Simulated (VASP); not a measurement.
# Ga2Cu (P4/mmm) in VASP: further runs

The runs below take Ga2Cu through electric field gradients, with PBEsol.

Everything below comes from runs of VASP 6.6.1. Logs are shortened: lines on timing, memory, paths and dates and some standing lists are left out, and cuts for length are marked.

## (1) The cell of the first run

The structure is tetragonal, space group P4/mmm (No. 123). The conventional cell has a = 2.886 Å, b = 2.886 Å, c = 5.954 Å, α = 90.00°, β = 90.00°, γ = 90.00°. Within 3.2 Å of Ga (site symmetry 4mm) lie 5 Ga at 2.44 to 2.89 Å and 4 Cu at 2.69 Å. Cu (site symmetry 4/mmm) has 8 Ga at 2.69 Å and 4 Cu at 2.89 Å within 3.5 Å.

## (2) Electric field gradients, PBEsol (16.52 Å³/atom)

INCAR reads:

```
ALGO = Normal
EDIFF = 1E-8
ENCUT = 520
GGA = PS
ISIF = 2
ISMEAR = -1
LASPH = T
LCHARG = F
LEFG = T
LREAL = F
LWAVE = F
NBANDS = 26
NELM = 100
PREC = Accurate
SIGMA = 0.08
```

KPOINTS reads:

```
k-points
0
Gamma
  14 14 7
```

POSCAR reads:

```
Ga2Cu
1.0
    2.8855042874      0.0000000000      0.0000000000
    0.0000000000      2.8855042874      0.0000000000
    0.0000000000      0.0000000000      5.9535192701
Ga Cu
2 1
Direct
    0.5000000000      0.5000000000      0.2950000000
    0.5000000000      0.5000000000      0.7050000000
    0.0000000000      0.0000000000      0.0000000000
```

Potentials or basis: VASP PAW PBE potentials, release 64 (Ga_d, Cu).

On the command line:

```bash
$ cat potpaw_PBE.64/Ga_d/POTCAR potpaw_PBE.64/Cu/POTCAR > POTCAR
$ mpirun -np 1 vasp_std > vasp.out
```

OUTCAR:

```text
EDIFF = 1E-8
   ENCUT = 520
   GGA = PS
   ISIF = 2
   ISMEAR = -1
   LASPH = T
   LREAL = F
   NELM = 100
   PREC = Accurate

 ion  position               nearest neighbor table
   1  0.500  0.500  0.295-   2 2.44   3 2.69   3 2.69   3 2.69   3 2.69
   2  0.500  0.500  0.705-   1 2.44   3 2.69   3 2.69   3 2.69   3 2.69
   3  0.000  0.000  0.000-   1 2.69   2 2.69   1 2.69   2 2.69   1 2.69   2 2.69   1 2.69   2 2.69

  LATTYP: Found a simple tetragonal cell.
 ALAT       =     2.8855042874
 C/A-ratio  =     2.0632508834

  Lattice vectors:

 A1 = (   2.8855042874,   0.0000000000,   0.0000000000)
 A2 = (   0.0000000000,   2.8855042874,   0.0000000000)
 A3 = (   0.0000000000,   0.0000000000,   5.9535192701)

Analysis of symmetry for initial positions (statically):
=====================================================================
 Subroutine PRICEL returns:
 Original cell was already a primitive cell.

 Routine SETGRP: Setting up the symmetry group for a
 simple tetragonal supercell.

 Subroutine GETGRP returns: Found 16 space group operations
 (whereof 16 operations were pure point group operations)
 out of a pool of 16 trial point group operations.

The static configuration has the point symmetry D_4h.

Analysis of symmetry for dynamics (positions and initial velocities):
=====================================================================
 Subroutine PRICEL returns:
 Original cell was already a primitive cell.

 Routine SETGRP: Setting up the symmetry group for a
 simple tetragonal supercell.

 Subroutine GETGRP returns: Found 16 space group operations
 (whereof 16 operations were pure point group operations)
 out of a pool of 16 trial point group operations.

The dynamic configuration has the point symmetry D_4h.

 Subroutine INISYM returns: Found 16 space group operations
 (whereof 16 operations are pure point group operations),
 and found     1 'primitive' translations

----------------------------------------------------------------------------------------

                                     Primitive cell

  volume of cell :      49.5698

  direct lattice vectors                    reciprocal lattice vectors
     2.885504287  0.000000000  0.000000000     0.346559873  0.000000000  0.000000000
     0.000000000  2.885504287  0.000000000     0.000000000  0.346559873  0.000000000
     0.000000000  0.000000000  5.953519270     0.000000000  0.000000000  0.167967878

  length of vectors
     2.885504287  2.885504287  5.953519270     0.346559873  0.346559873  0.167967878

  position of ions in fractional coordinates (direct lattice)
     0.500000000  0.500000000  0.295000000
     0.500000000  0.500000000  0.705000000
     0.000000000  0.000000000  0.000000000

  ion indices of the primitive-cell ions
   primitive index   ion index
                 1           1
                 2           2
                 3           3

----------------------------------------------------------------------------------------

 KPOINTS: k-points

Automatic generation of k-mesh.
 Grid dimensions read from file:
 generate k-points for:   14   14    7

 Generating k-lattice:

  Cartesian coordinates                     Fractional coordinates (reciprocal lattice)
     0.024754277  0.000000000  0.000000000     0.071428571  0.000000000  0.000000000
     0.000000000  0.024754277  0.000000000     0.000000000  0.071428571  0.000000000
     0.000000000  0.000000000  0.023995411     0.000000000  0.000000000  0.142857143

  Length of vectors
     0.024754277  0.024754277  0.023995411

  Shift w.r.t. Gamma in fractional coordinates (k-lattice)
     0.000000000  0.000000000  0.000000000

 Subroutine IBZKPT returns following result:
 ===========================================

 Found    144 irreducible k-points:

 Following reciprocal coordinates:
            Coordinates               Weight
  0.000000  0.000000  0.000000      1.000000
  0.071429  0.000000  0.000000      4.000000
  0.142857  0.000000  0.000000      4.000000
  0.214286  0.000000  0.000000      4.000000
  0.285714  0.000000  0.000000      4.000000
  0.357143  0.000000  0.000000      4.000000
[... 16 lines left out ...]
  0.285714  0.214286  0.000000      8.000000
  0.357143  0.214286  0.000000      8.000000
 [... further k-points ...]
   k-points           NKPTS =    144   k-points in BZ     NKDIM =    144   number of bands    NBANDS=     26
   number of dos      NEDOS =    301   number of ions     NIONS =      3
   total plane-waves  NPLWV =  27648
   dimension x,y,z NGX =    24 NGY =   24 NGZ =   48
   dimension x,y,z NGXF=    48 NGYF=   48 NGZF=   96
   ions per type =               2   1
   NGX,Y,Z   is equivalent  to a cutoff of  13.83, 13.83, 13.40 a.u.
   NGXF,Y,Z  is equivalent  to a cutoff of  27.65, 27.65, 26.81 a.u.
 SYSTEM =  unknown system
   PREC   = accura    normal or accurate (medium, high low for compatibility)
   ISTART =      0    job   : 0-new  1-cont  2-samecut
   ICHARG =      2    charge: 1-file 2-atom 10-const
   ISPIN  =      1    spin polarized calculation?
   LNONCOLLINEAR =      F non collinear calculations
   LSORBIT =      F    spin-orbit coupling
   LASPH  =      T    aspherical Exc in radial PAW
   ENCUT  =  520.0 eV  38.22 Ry    6.18 a.u.   5.37  5.37 11.07*2*pi/ulx,y,z
   NELM   =    100;   NELMIN=  2; NELMDL= -5     # of ELM steps
   EDIFF  = 0.1E-07   stopping-criterion for ELM
   LREAL  =      F    real-space projection
   EDIFFG = 0.1E-06   stopping-criterion for IOM
   NSW    =      0    number of steps for IOM
   IBRION =     -1    ionic relax: 0-MD 1-quasi-New 2-CG
   NFREE  =      0    steps in history (QN), initial steepest desc. (CG)
   ISIF   =      2    stress and relaxation
   ISYM   =      2    0-nonsym 1-usesym 2-fastsym
   POTIM  = 0.5000    time-step for ionic-motion
   TEBEG  =    0.0;   TEEND  =   0.0 temperature during run
   PSTRESS=    0.0 pullay stress
   NELECT =      37.0000    total number of electrons
   NUPDOWN=      -1.0000    fix difference up-down
   EMIN   =  10.00;   EMAX   =-10.00  energy-range for DOS
   EFERMI =   0.00;   METHOD = LEGACY
   ISMEAR =    -1;   SIGMA  =   0.08  broadening in eV -4-tet -1-fermi 0-gaus
   EFERMI_NEDOS =   21; number of points for ismear=-14 and -15
   IALGO  =     38    algorithm
   IMIX   =      4    mixing-type and parameters
     AMIX     =   0.40;   BMIX     =  1.00
     AMIX_MAG =   1.60;   BMIX_MAG =  1.00
  volume/ion in A,a.u.               =      16.52       111.50
  Fermi-wavevector in a.u.,A,eV,Ry     =   1.485034  2.806307 30.005273  2.205325
  Thomas-Fermi vector in A             =   2.598496
   LORBIT       =      0    0 simple, 1 ext, 2 COOP (PROOUT), +10 PAW based schemes
   GGA     = PS    functional components
   LHFCALC =     F    Hartree Fock is set to
   AEXX    =    0.0000 exact exchange contribution
   IVDW    =     0    specifies the selected vdW correction
   LEPSILON=     F    determine dielectric tensor
   LRPA    =     F    only Hartree local field effects (RPA)
 non-spin polarized calculation
  energy-cutoff  :      520.00
  volume of cell :       49.57
 maximum number of plane-waves:      1367
 NGX is ok and might be reduce to    24
   NGX = 11   NGY = 11   NGZ = 23

 number of electron      37.0000019 magnetization

 Free energy of the ion-electron system (eV)
  ---------------------------------------------------
  ext. energy  EPLUGINS =         0.00000000
  ---------------------------------------------------
  free energy    TOTEN  =       -11.14955131 eV

  energy without entropy =      -11.12991983  energy(sigma->0) =      -11.13973557

 E-fermi :   5.8385     XC(G=0): -11.5323

 val. band max:        5.8218222518   @ k =   0.2857   0.1429   0.0000
 cond. band min:       5.8403235851   @ k =   0.5000   0.1429   0.1429
 fundamental gap:      0.0185013333
 Fermi energy:         5.8384580739

 k-point     1 :       0.0000    0.0000    0.0000
  band No.  band energies     occupation
      1      -9.2811      2.00000
      2      -9.2085      2.00000
      3      -9.1601      2.00000
      4      -8.9890      2.00000
      5      -8.9890      2.00000
      6      -8.8767      2.00000
[... 18 lines left out ...]
     25      16.0622      0.00000
     26      16.8865      0.00000
[... 644 lines left out ...]
      4      -9.0116      2.00000
      5      -8.9768      2.00000
      6      -8.9587      2.00000
[... 18 lines left out ...]
     25      15.1162      0.00000
     26      15.5931      0.00000

 [... further k-points ...]

------------------------ aborting loop because EDIFF is reached ----------------------------------------

  FORCE on cell =-STRESS in cart. coord.  units (eV):
  Direction    XX          YY          ZZ          XY          YZ          ZX
  --------------------------------------------------------------------------------------
  -------------------------------------------------------------------------------------
  Total       -2.5083577     -2.5083577     -1.7874936      0.0000000      0.0000000     -0.0000000
  in kB      -81.0742318    -81.0742318    -57.7747239      0.0000000      0.0000000     -0.0000000
  external PRESSURE =     -73.3077291 kB  Pullay stress =       0.0000000 kB

 VOLUME and BASIS-vectors are now :
 -----------------------------------------------------------------------------
  energy-cutoff  :      520.00
  volume of cell :       49.57
      direct lattice vectors                 reciprocal lattice vectors
     2.885504287  0.000000000  0.000000000     0.346559873  0.000000000  0.000000000
     0.000000000  2.885504287  0.000000000     0.000000000  0.346559873  0.000000000
     0.000000000  0.000000000  5.953519270     0.000000000  0.000000000  0.167967878

 POSITION                                       TOTAL-FORCE (eV/Angst)
 -----------------------------------------------------------------------------------
      1.44275      1.44275      1.75629        -0.000000      0.000000     -0.969775
      1.44275      1.44275      4.19723         0.000000      0.000000      0.969775
      0.00000      0.00000      0.00000         0.000000     -0.000000     -0.000000
 -----------------------------------------------------------------------------------
    total drift:                                0.000000     -0.000000      0.000000

  FREE ENERGIE OF THE ION-ELECTRON SYSTEM (eV)
  ---------------------------------------------------
  free  energy   TOTEN  =       -11.1495513130 eV

  energy  without entropy=      -11.1299198323  energy(sigma->0) =      -11.13973557

 Electric field gradients (V/A^2)
---------------------------------------------------------------------
 ion       V_xx      V_yy      V_zz      V_xy      V_xz      V_yz
---------------------------------------------------------------------
   1      26.467    26.467   -52.934     0.000    -0.000    -0.000
   2      26.467    26.467   -52.934    -0.000     0.000     0.000
   3      -1.243    -1.243     2.485     0.000     0.000     0.000
---------------------------------------------------------------------

 Electric field gradients after diagonalization (V/A^2)
 (convention: |V_zz| > |V_xx| > |V_yy|)
----------------------------------------------------------------------
 ion       V_xx      V_yy      V_zz     asymmetry (V_yy - V_xx)/ V_zz
----------------------------------------------------------------------
   1      26.467    26.467   -52.934       0.000
   2      26.467    26.467   -52.934       0.000
   3      -1.243    -1.243     2.485       0.000
----------------------------------------------------------------------

           NMR quadrupolar parameters

 Cq : quadrupolar parameter    Cq=e*Q*V_zz/h
 eta: asymmetry parameters     (V_yy - V_xx)/ V_zz
 Q  : nuclear electric quadrupole moment in mb (millibarn)
----------------------------------------------------------------------
 ion       Cq(MHz)       eta       Q (mb)
----------------------------------------------------------------------
   1      -0.128       0.000       1.000
   2      -0.128       0.000       1.000
   3       0.006       0.000       1.000
----------------------------------------------------------------------
```

It took 2.4 min on 1 thread of Intel Xeon Platinum 8259CL at 2.50GHz (Skylake/Cascade Lake), shared host; peak memory 0.3 GiB.

What came out:

| Property | Result |
| --- | --- |
| Free energy | -11.1496 eV |
| Pressure | -7.3 GPa |
| Largest force | 0.970 eV/Å |
| Band gap on the k mesh | zero (an odd number of electrons rules out a gap without spin polarisation) |
| Largest electric field gradient by atom | Ga -52.9; Cu +2.5 V/Å² |

Forces in eV/Å, atoms in the order of the input:
```
Ga   0.000  0.000 -0.970
Ga   0.000  0.000  0.970
Cu   0.000  0.000  0.000
```

Electric field gradients, principal values (V/Å²):
```tsv
atom	least	middle	greatest (by size)
1 Ga	26.467	26.467	-52.934
2 Ga	26.467	26.467	-52.934
3 Cu	-1.243	-1.243	2.485
```

Caveat: the cell stands under tension; without QUAD_EFG the Cq values of the log hold for a quadrupole moment of 1 mb, not for the nuclei; the PAW data sets were made with another functional, which shifts forces and pressure a little.

## (3) Electric field gradients, PBEsol

This run uses another cell than the first one, of 15.59 Å³/atom.

INCAR reads:

```
ALGO = Normal ; EDIFF = 1E-8
ENCUT = 520 ; GGA = PS
ISIF = 2 ; ISMEAR = -1
LASPH = True ; LCHARG = False
LEFG = True ; LREAL = False
LWAVE = False ; NBANDS = 26
NELM = 100 ; PREC = Accurate
SIGMA = 0.08
```

KPOINTS is that of step 2.

POSCAR reads:

```
Ga2Cu
1.0
    2.8300000000      0.0000000000      0.0000000000
    0.0000000000      2.8300000000      0.0000000000
    0.0000000000      0.0000000000      5.8390000000
Ga Cu
2 1
Direct
    0.5000000000      0.5000000000      0.2950000000
    0.5000000000      0.5000000000      0.7050000000
    0.0000000000      0.0000000000      0.0000000000
```

Potentials or basis: VASP PAW PBE potentials, release 64 (Ga_d, Cu).

On the command line:

```bash
$ cat potpaw_PBE.64/Ga_d/POTCAR potpaw_PBE.64/Cu/POTCAR > POTCAR
$ mpirun -np 1 vasp_std > vasp.out
```

OUTCAR:

```text
EDIFF = 1E-8
   ENCUT = 520
   GGA = PS
   ISIF = 2
   ISMEAR = -1
   LASPH = True
   LREAL = False
   NELM = 100
   PREC = Accurate

 ion  position               nearest neighbor table
   1  0.500  0.500  0.295-   2 2.39   3 2.64   3 2.64   3 2.64   3 2.64
   2  0.500  0.500  0.705-   1 2.39   3 2.64   3 2.64   3 2.64   3 2.64
   3  0.000  0.000  0.000-   1 2.64   2 2.64   1 2.64   2 2.64   1 2.64   2 2.64   1 2.64   2 2.64

  LATTYP: Found a simple tetragonal cell.
 ALAT       =     2.8300000000
 C/A-ratio  =     2.0632508834

  Lattice vectors:

 A1 = (   2.8300000000,   0.0000000000,   0.0000000000)
 A2 = (   0.0000000000,   2.8300000000,   0.0000000000)
 A3 = (   0.0000000000,   0.0000000000,   5.8390000000)

Analysis of symmetry for initial positions (statically):
=====================================================================
 Subroutine PRICEL returns:
 Original cell was already a primitive cell.

 Routine SETGRP: Setting up the symmetry group for a
 simple tetragonal supercell.

 Subroutine GETGRP returns: Found 16 space group operations
[... 890 lines left out ...]

 POSITION                                       TOTAL-FORCE (eV/Angst)
 -----------------------------------------------------------------------------------
      1.41500      1.41500      1.72251        -0.000000     -0.000000     -1.022279
      1.41500      1.41500      4.11649         0.000000     -0.000000      1.022279
      0.00000      0.00000      0.00000         0.000000      0.000000      0.000000
 -----------------------------------------------------------------------------------
    total drift:                                0.000000     -0.000000      0.000000

  FREE ENERGIE OF THE ION-ELECTRON SYSTEM (eV)
  ---------------------------------------------------
  free  energy   TOTEN  =       -11.2449529645 eV

  energy  without entropy=      -11.2267252022  energy(sigma->0) =      -11.23583908

 Electric field gradients (V/A^2)
---------------------------------------------------------------------
 ion       V_xx      V_yy      V_zz      V_xy      V_xz      V_yz
---------------------------------------------------------------------
   1      28.186    28.186   -56.372     0.000     0.000    -0.000
   2      28.186    28.186   -56.372    -0.000     0.000     0.000
   3      -1.435    -1.435     2.870    -0.000     0.000    -0.000
---------------------------------------------------------------------

 Electric field gradients after diagonalization (V/A^2)
 (convention: |V_zz| > |V_xx| > |V_yy|)
----------------------------------------------------------------------
 ion       V_xx      V_yy      V_zz     asymmetry (V_yy - V_xx)/ V_zz
----------------------------------------------------------------------
   1      28.186    28.186   -56.372       0.000
   2      28.186    28.186   -56.372       0.000
   3      -1.435    -1.435     2.870       0.000
----------------------------------------------------------------------

           NMR quadrupolar parameters

 Cq : quadrupolar parameter    Cq=e*Q*V_zz/h
 eta: asymmetry parameters     (V_yy - V_xx)/ V_zz
 Q  : nuclear electric quadrupole moment in mb (millibarn)
----------------------------------------------------------------------
 ion       Cq(MHz)       eta       Q (mb)
----------------------------------------------------------------------
   1      -0.136       0.000       1.000
   2      -0.136       0.000       1.000
   3       0.007       0.000       1.000
----------------------------------------------------------------------
```

OSZICAR:

```text
N       E                     dE             d eps       ncg     rms          rms(c)
DAV:   1     0.229814591645E+03    0.22981E+03   -0.17739E+04  8178   0.269E+03
DAV:   2     0.992843480188E+01   -0.21989E+03   -0.21226E+03  7544   0.439E+02
DAV:   3    -0.127426134250E+02   -0.22671E+02   -0.22335E+02  8614   0.134E+02
DAV:   4    -0.131918924864E+02   -0.44928E+00   -0.44800E+00  9150   0.204E+01
DAV:   5    -0.132045111687E+02   -0.12619E-01   -0.12616E-01  9852   0.351E+00    0.129E+01
DAV:   6    -0.151043717156E+02   -0.18999E+01   -0.37448E+01  9568   0.117E+02    0.112E+01
DAV:   7    -0.113902363343E+02    0.37141E+01   -0.95313E+00 10286   0.629E+01    0.269E+00
DAV:   8    -0.113334110049E+02    0.56825E-01   -0.22040E+00 10890   0.262E+01    0.254E+00
DAV:   9    -0.112438004524E+02    0.89611E-01   -0.49098E-01 10000   0.123E+01    0.165E-01
DAV:  10    -0.112450264192E+02   -0.12260E-02   -0.21102E-02 10086   0.164E+00    0.777E-02
DAV:  11    -0.112449522999E+02    0.74119E-04   -0.63748E-04 11350   0.359E-01    0.206E-02
DAV:  12    -0.112449527894E+02   -0.48952E-06   -0.40507E-05 10790   0.751E-02    0.404E-03
DAV:  13    -0.112449531339E+02   -0.34452E-06   -0.27351E-06  8742   0.155E-02    0.162E-03
DAV:  14    -0.112449530306E+02    0.10331E-06   -0.32637E-07 10528   0.833E-03    0.123E-03
DAV:  15    -0.112449529934E+02    0.37209E-07   -0.12155E-07  8750   0.642E-03    0.252E-04
DAV:  16    -0.112449529710E+02    0.22422E-07   -0.10533E-08  5110   0.819E-04    0.228E-04
DAV:  17    -0.112449529645E+02    0.64765E-08   -0.37227E-09  4294   0.129E-03
   1 F= -.11244953E+02 E0= -.11235839E+02  d E =-.182278E-01
```

Wall time 2.1 min (1 thread of Intel Xeon Platinum 8259CL at 2.50GHz (Skylake/Cascade Lake), shared host); peak memory 0.29 GiB.

What came out:

```
Free energy                             : -11.2450 eV
Pressure                                : -3.4 GPa
Largest force                           : 1.022 eV/Å
Band gap on the k mesh                  : zero (an odd number of electrons rules out a gap without spin polarisation)
Largest electric field gradient by atom : Ga -56.4; Cu +2.9 V/Å²
```

Forces in eV/Å, atoms in the order of the input:
```
Ga   0.000  0.000 -1.022
Ga   0.000  0.000  1.022
Cu   0.000  0.000  0.000
```

Electric field gradients, principal values (V/Å²):
| atom | least | middle | greatest (by size) |
| --- | --- | --- | --- |
| 1 Ga | 28.186 | 28.186 | -56.372 |
| 2 Ga | 28.186 | 28.186 | -56.372 |
| 3 Cu | -1.435 | -1.435 | 2.870 |

Caveat: the cell stands under tension; without QUAD_EFG the Cq values of the log hold for a quadrupole moment of 1 mb, not for the nuclei; the PAW data sets were made with another functional, which shifts forces and pressure a little.

[end of part 1 of 3]
